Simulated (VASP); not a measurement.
# HgPd (Cmmm) in VASP: single point with PBEsol

Aim: the single point of HgPd with PBEsol.

Program: VASP 6.6.1. These are calculated values, not measurements. Logs are shortened: lines on timing, memory, paths and dates and some standing lists are left out, and cuts for length are marked.

## Step 1: The cell of the first run

The structure is orthorhombic, space group Cmmm (No. 65). The conventional cell has a = 4.199 Å, b = 4.371 Å, c = 3.692 Å, α = 90.00°, β = 90.00°, γ = 90.00°. Hg (site symmetry mmm) has 8 Pd at 2.80 to 2.86 Å and 6 Hg at 3.03 to 3.69 Å within 3.7 Å. Within 3.7 Å of Pd (site symmetry mmm) lie 8 Hg at 2.80 to 2.86 Å and 6 Pd at 3.03 to 3.69 Å.

## Step 2: Single point, PBEsol (strain -0.0400 x Voigt [0, 0, 0, 0, 0, 1])

Input file INCAR:

```
PREC = Accurate ; ENCUT = 630
EDIFF = 1E-6 ; ISMEAR = 0
SIGMA = 0.15 ; LREAL = False
LASPH = True ; NELM = 120
ALGO = Normal ; ISIF = 2
LWAVE = False ; LCHARG = True
GGA = PS ; LELF = True
LVHAR = True ; NBANDS = 26
GGA_COMPAT = False
```

Input file KPOINTS:

```
Automatic mesh
0
Gamma
  16 16 14
```

Input file POSCAR:

```
HgPd
1.0
    3.0299525574     -0.0605990511      0.0000000000
   -0.0605990511      3.0299525574      0.0000000000
    0.0000000000      0.0000000000      3.6920000000
Hg Pd
1 1
Direct
    0.0000000000      0.0000000000      0.0000000000
    0.5000000000      0.5000000000      0.5000000000
```

Potentials or basis: VASP PAW PBE potentials, release 64 (Hg_sv_GW, Pd_sv_GW).

Command:

```sh
$ cat potpaw_PBE.64/Hg_sv_GW/POTCAR potpaw_PBE.64/Pd_sv_GW/POTCAR > POTCAR
$ mpirun -np 1 vasp_std > vasp.out
```

OUTCAR:

```text
PREC = Accurate
   ENCUT = 630
   EDIFF = 1E-6
   ISMEAR = 0
   LREAL = False
   LASPH = True
   NELM = 120
   ISIF = 2
   GGA = PS

 ion  position               nearest neighbor table
   1  0.000  0.000  0.000-   2 2.80   2 2.80   2 2.80   2 2.80   2 2.86   2 2.86   2 2.86   2 2.86

   2  0.500  0.500  0.500-   1 2.80   1 2.80   1 2.80   1 2.80   1 2.86   1 2.86   1 2.86   1 2.86

  LATTYP: Found a base centered orthorhombic cell.
 ALAT       =     4.1993000001
 B/A-ratio  =     1.0408163265
 C/A-ratio  =     0.8791941514

  Lattice vectors:

 A1 = (   3.0299525574,  -0.0605990511,   0.0000000000)
 A2 = (  -0.0605990511,   3.0299525574,   0.0000000000)
 A3 = (   0.0000000000,   0.0000000000,   3.6920000000)

Analysis of symmetry for initial positions (statically):
=====================================================================
 Subroutine PRICEL returns:
 Original cell was already a primitive cell.

 Routine SETGRP: Setting up the symmetry group for a
 base centered orthorhombic supercell.

 Subroutine GETGRP returns: Found  8 space group operations
 (whereof  8 operations were pure point group operations)
 out of a pool of  8 trial point group operations.

The static configuration has the point symmetry D_2h.

Analysis of symmetry for dynamics (positions and initial velocities):
=====================================================================
 Subroutine PRICEL returns:
 Original cell was already a primitive cell.

 Routine SETGRP: Setting up the symmetry group for a
 base centered orthorhombic supercell.

 Subroutine GETGRP returns: Found  8 space group operations
 (whereof  8 operations were pure point group operations)
 out of a pool of  8 trial point group operations.

The dynamic configuration has the point symmetry D_2h.

 Subroutine INISYM returns: Found  8 space group operations
 (whereof  8 operations are pure point group operations),
 and found     1 'primitive' translations

----------------------------------------------------------------------------------------

                                     Primitive cell

  volume of cell :      33.8813

  direct lattice vectors                    reciprocal lattice vectors
     3.029952557 -0.060599051  0.000000000     0.330170239  0.006603405  0.000000000
    -0.060599051  3.029952557  0.000000000     0.006603405  0.330170239  0.000000000
     0.000000000  0.000000000  3.692000000     0.000000000  0.000000000  0.270855905

  length of vectors
     3.030558487  3.030558487  3.692000000     0.330236266  0.330236266  0.270855905

  position of ions in fractional coordinates (direct lattice)
     0.000000000  0.000000000  0.000000000
     0.500000000  0.500000000  0.500000000

  ion indices of the primitive-cell ions
   primitive index   ion index
                 1           1
                 2           2

----------------------------------------------------------------------------------------

 KPOINTS: Automatic mesh

Automatic generation of k-mesh.
 Grid dimensions read from file:
 generate k-points for:   16   16   14

 Generating k-lattice:

  Cartesian coordinates                     Fractional coordinates (reciprocal lattice)
     0.020635640  0.000412713  0.000000000     0.062500000  0.000000000  0.000000000
     0.000412713  0.020635640  0.000000000     0.000000000  0.062500000  0.000000000
     0.000000000  0.000000000  0.019346850     0.000000000  0.000000000  0.071428571

  Length of vectors
     0.020639767  0.020639767  0.019346850

  Shift w.r.t. Gamma in fractional coordinates (k-lattice)
     0.000000000  0.000000000  0.000000000

 Subroutine IBZKPT returns following result:
 ===========================================

 Found    584 irreducible k-points:

 Following reciprocal coordinates:
            Coordinates               Weight
  0.000000  0.000000  0.000000      1.000000
  0.062500 -0.000000  0.000000      4.000000
  0.125000 -0.000000  0.000000      4.000000
  0.187500 -0.000000  0.000000      4.000000
  0.250000 -0.000000  0.000000      4.000000
  0.312500  0.000000  0.000000      4.000000
[... 16 lines left out ...]
 -0.125000  0.062500  0.000000      4.000000
 -0.062500  0.062500  0.000000      2.000000
 [... further k-points ...]
   k-points           NKPTS =    584   k-points in BZ     NKDIM =    584   number of bands    NBANDS=     26
   number of dos      NEDOS =    301   number of ions     NIONS =      2
   total plane-waves  NPLWV =  23520
   dimension x,y,z NGX =    28 NGY =   28 NGZ =   30
   dimension x,y,z NGXF=    56 NGYF=   56 NGZF=   60
   ions per type =               1   1
   NGX,Y,Z   is equivalent  to a cutoff of  15.36, 15.36, 13.51 a.u.
   NGXF,Y,Z  is equivalent  to a cutoff of  30.72, 30.72, 27.02 a.u.
 SYSTEM =  unknown system
   PREC   = accura    normal or accurate (medium, high low for compatibility)
   ISTART =      0    job   : 0-new  1-cont  2-samecut
   ICHARG =      2    charge: 1-file 2-atom 10-const
   ISPIN  =      1    spin polarized calculation?
   LNONCOLLINEAR =      F non collinear calculations
   LSORBIT =      F    spin-orbit coupling
   LASPH  =      T    aspherical Exc in radial PAW
   ENCUT  =  630.0 eV  46.30 Ry    6.80 a.u.   6.20  6.20  7.56*2*pi/ulx,y,z
   NELM   =    120;   NELMIN=  2; NELMDL= -5     # of ELM steps
   EDIFF  = 0.1E-05   stopping-criterion for ELM
   LREAL  =      F    real-space projection
   EDIFFG = 0.1E-04   stopping-criterion for IOM
   NSW    =      0    number of steps for IOM
   IBRION =     -1    ionic relax: 0-MD 1-quasi-New 2-CG
   NFREE  =      0    steps in history (QN), initial steepest desc. (CG)
   ISIF   =      2    stress and relaxation
   ISYM   =      2    0-nonsym 1-usesym 2-fastsym
   POTIM  = 0.5000    time-step for ionic-motion
   TEBEG  =    0.0;   TEEND  =   0.0 temperature during run
   PSTRESS=    0.0 pullay stress
   NELECT =      38.0000    total number of electrons
   NUPDOWN=      -1.0000    fix difference up-down
   EMIN   =  10.00;   EMAX   =-10.00  energy-range for DOS
   EFERMI =   0.00;   METHOD = LEGACY
   ISMEAR =     0;   SIGMA  =   0.15  broadening in eV -4-tet -1-fermi 0-gaus
   EFERMI_NEDOS =   21; number of points for ismear=-14 and -15
   IALGO  =     38    algorithm
   IMIX   =      4    mixing-type and parameters
     AMIX     =   0.40;   BMIX     =  1.00
     AMIX_MAG =   1.60;   BMIX_MAG =  1.00
  volume/ion in A,a.u.               =      16.94       114.32
  Fermi-wavevector in a.u.,A,eV,Ry     =   1.700916  3.214265 39.363216  2.893115
  Thomas-Fermi vector in A             =   2.780964
   LORBIT       =      0    0 simple, 1 ext, 2 COOP (PROOUT), +10 PAW based schemes
   GGA     = PS    functional components
   LHFCALC =     F    Hartree Fock is set to
   AEXX    =    0.0000 exact exchange contribution
   IVDW    =     0    specifies the selected vdW correction
   LEPSILON=     F    determine dielectric tensor
   LRPA    =     F    only Hartree local field effects (RPA)
 non-spin polarized calculation
 Gauss-broadening in eV      SIGMA  =   0.15
  energy-cutoff  :      630.00
  volume of cell :       33.88
 maximum number of plane-waves:      1243
 NGX is ok and might be reduce to    28
   NGX = 13   NGY = 13   NGZ = 15

 number of electron      38.0000000 magnetization

 Free energy of the ion-electron system (eV)
  ---------------------------------------------------
  ext. energy  EPLUGINS =         0.00000000
  ---------------------------------------------------
  free energy    TOTEN  =        -5.58206757 eV

  energy without entropy =       -5.57626512  energy(sigma->0) =       -5.57916634

 E-fermi :   8.4839     XC(G=0): -13.2264

 val. band max:        8.4763789435   @ k =  -0.2500   0.1875   0.4286
 cond. band min:       8.4864204546   @ k =   0.4375  -0.0000   0.3571
 fundamental gap:      0.0100415111
 Fermi energy:         8.4839000777

 k-point     1 :       0.0000    0.0000    0.0000
  band No.  band energies     occupation
      1    -106.8691      2.00000
      2     -75.6842      2.00000
      3     -55.1520      2.00000
      4     -55.1426      2.00000
      5     -55.1413      2.00000
      6     -41.4792      2.00000
[... 18 lines left out ...]
     25      23.4067      0.00000
     26      24.8023      0.00000

 k-point     2 :       0.0625   -0.0000    0.0000
  band No.  band energies     occupation
      1    -106.8691      2.00000
      2     -75.6840      2.00000
      3     -55.1528      2.00000
      4     -55.1433      2.00000
      5     -55.1412      2.00000
      6     -41.4790      2.00000
[... 18 lines left out ...]
     25      23.6934      0.00000
     26      25.0113      0.00000

 k-point     3 :       0.1250   -0.0000    0.0000
  band No.  band energies     occupation
      1    -106.8690      2.00000
      2     -75.6835      2.00000
      3     -55.1559      2.00000
      4     -55.1445      2.00000
      5     -55.1408      2.00000
      6     -41.4783      2.00000
[... 18 lines left out ...]
     25      23.9603      0.00000
     26      25.0460      0.00000

 k-point     4 :       0.1875   -0.0000    0.0000
  band No.  band energies     occupation
      1    -106.8688      2.00000
      2     -75.6827      2.00000
      3     -55.1617      2.00000
      4     -55.1450      2.00000
      5     -55.1402      2.00000
      6     -41.4774      2.00000
[... 18 lines left out ...]
     25      23.8904      0.00000
     26      24.1579      0.00000
[... 496 lines left out ...]
      1    -106.8688      2.00000
      2     -75.6826      2.00000
      3     -55.1617      2.00000
      4     -55.1465      2.00000
      5     -55.1401      2.00000
      6     -41.4771      2.00000
[... 18 lines left out ...]
     25      24.1394      0.00000
     26      24.4226      0.00000

 k-point    23 :      -0.1250    0.0625    0.0000
  band No.  band energies     occupation
      1    -106.8689      2.00000
      2     -75.6833      2.00000
      3     -55.1561      2.00000
      4     -55.1458      2.00000
      5     -55.1407      2.00000
      6     -41.4781      2.00000
[... 18 lines left out ...]
     25      24.4093      0.00000
     26      25.0856      0.00000

 k-point    24 :      -0.0625    0.0625    0.0000
  band No.  band energies     occupation
      1    -106.8691      2.00000
      2     -75.6839      2.00000
      3     -55.1535      2.00000
      4     -55.1442      2.00000
      5     -55.1411      2.00000
      6     -41.4787      2.00000
[... 18 lines left out ...]
     25      24.0253      0.00000
     26      25.1777      0.00000

 [... further k-points ...]

------------------------ aborting loop because EDIFF is reached ----------------------------------------

  FORCE on cell =-STRESS in cart. coord.  units (eV):
  Direction    XX          YY          ZZ          XY          YZ          ZX
  --------------------------------------------------------------------------------------
  -------------------------------------------------------------------------------------
  Total       -0.0123704     -0.0123704      0.1682923      0.3402451      0.0000000      0.0000000
  in kB       -0.5849698     -0.5849698      7.9582082     16.0895094      0.0000000      0.0000000
  external PRESSURE =       2.2627562 kB  Pullay stress =       0.0000000 kB

 VOLUME and BASIS-vectors are now :
 -----------------------------------------------------------------------------
  energy-cutoff  :      630.00
  volume of cell :       33.88
      direct lattice vectors                 reciprocal lattice vectors
     3.029952557 -0.060599051  0.000000000     0.330170239  0.006603405  0.000000000
    -0.060599051  3.029952557  0.000000000     0.006603405  0.330170239  0.000000000
     0.000000000  0.000000000  3.692000000     0.000000000  0.000000000  0.270855905

 POSITION                                       TOTAL-FORCE (eV/Angst)
 -----------------------------------------------------------------------------------
      0.00000      0.00000      0.00000        -0.000000      0.000000      0.000000
      1.48468      1.48468      1.84600         0.000000      0.000000      0.000000
 -----------------------------------------------------------------------------------
    total drift:                                0.000000      0.000000      0.000000

  FREE ENERGIE OF THE ION-ELECTRON SYSTEM (eV)
  ---------------------------------------------------
  free  energy   TOTEN  =        -5.5820675655 eV

  energy  without entropy=       -5.5762651231  energy(sigma->0) =       -5.57916634
```

It took 15 min on 1 thread of Intel Xeon Platinum 8175M at 2.50GHz (Skylake/Cascade Lake), shared host; peak memory 0.94 GiB.

What came out:

```
Free energy            : -5.5821 eV
Pressure               : 0.2 GPa
Band gap on the k mesh : zero (bands 19 and 20 overlap by 3.81 eV)
```

Levels at points of the mesh, in eV from the Fermi level:
```
           k point  band 17  band 18  band 19  band 20  band 21  band 22
(0.00, 0.00, 0.00)    -1.58    -1.44    -1.39     2.66     8.04     8.04
(0.50, 0.00, 0.00)    -3.50    -2.47    -1.99     0.20     9.96    10.19
(0.50, 0.50, 0.00)    -1.57    -0.86    -0.42     0.18     3.14     6.40
(0.00, 0.00, 0.50)    -2.47    -2.35    -1.86    -1.58    12.63    12.88
(0.50, 0.00, 0.50)    -1.52    -1.50    -1.35    -0.90     2.01     4.48
(0.50, 0.50, 0.50)    -1.69    -0.85     1.53     5.20     5.71     6.11
```

Caveat: the cell differs from its parent crystal (strain -0.0400 x Voigt [0, 0, 0, 0, 0, 1]); the PAW data sets were made with another functional, which shifts forces and pressure a little; spin-orbit coupling is left out, which moves the levels of the heavy elements.
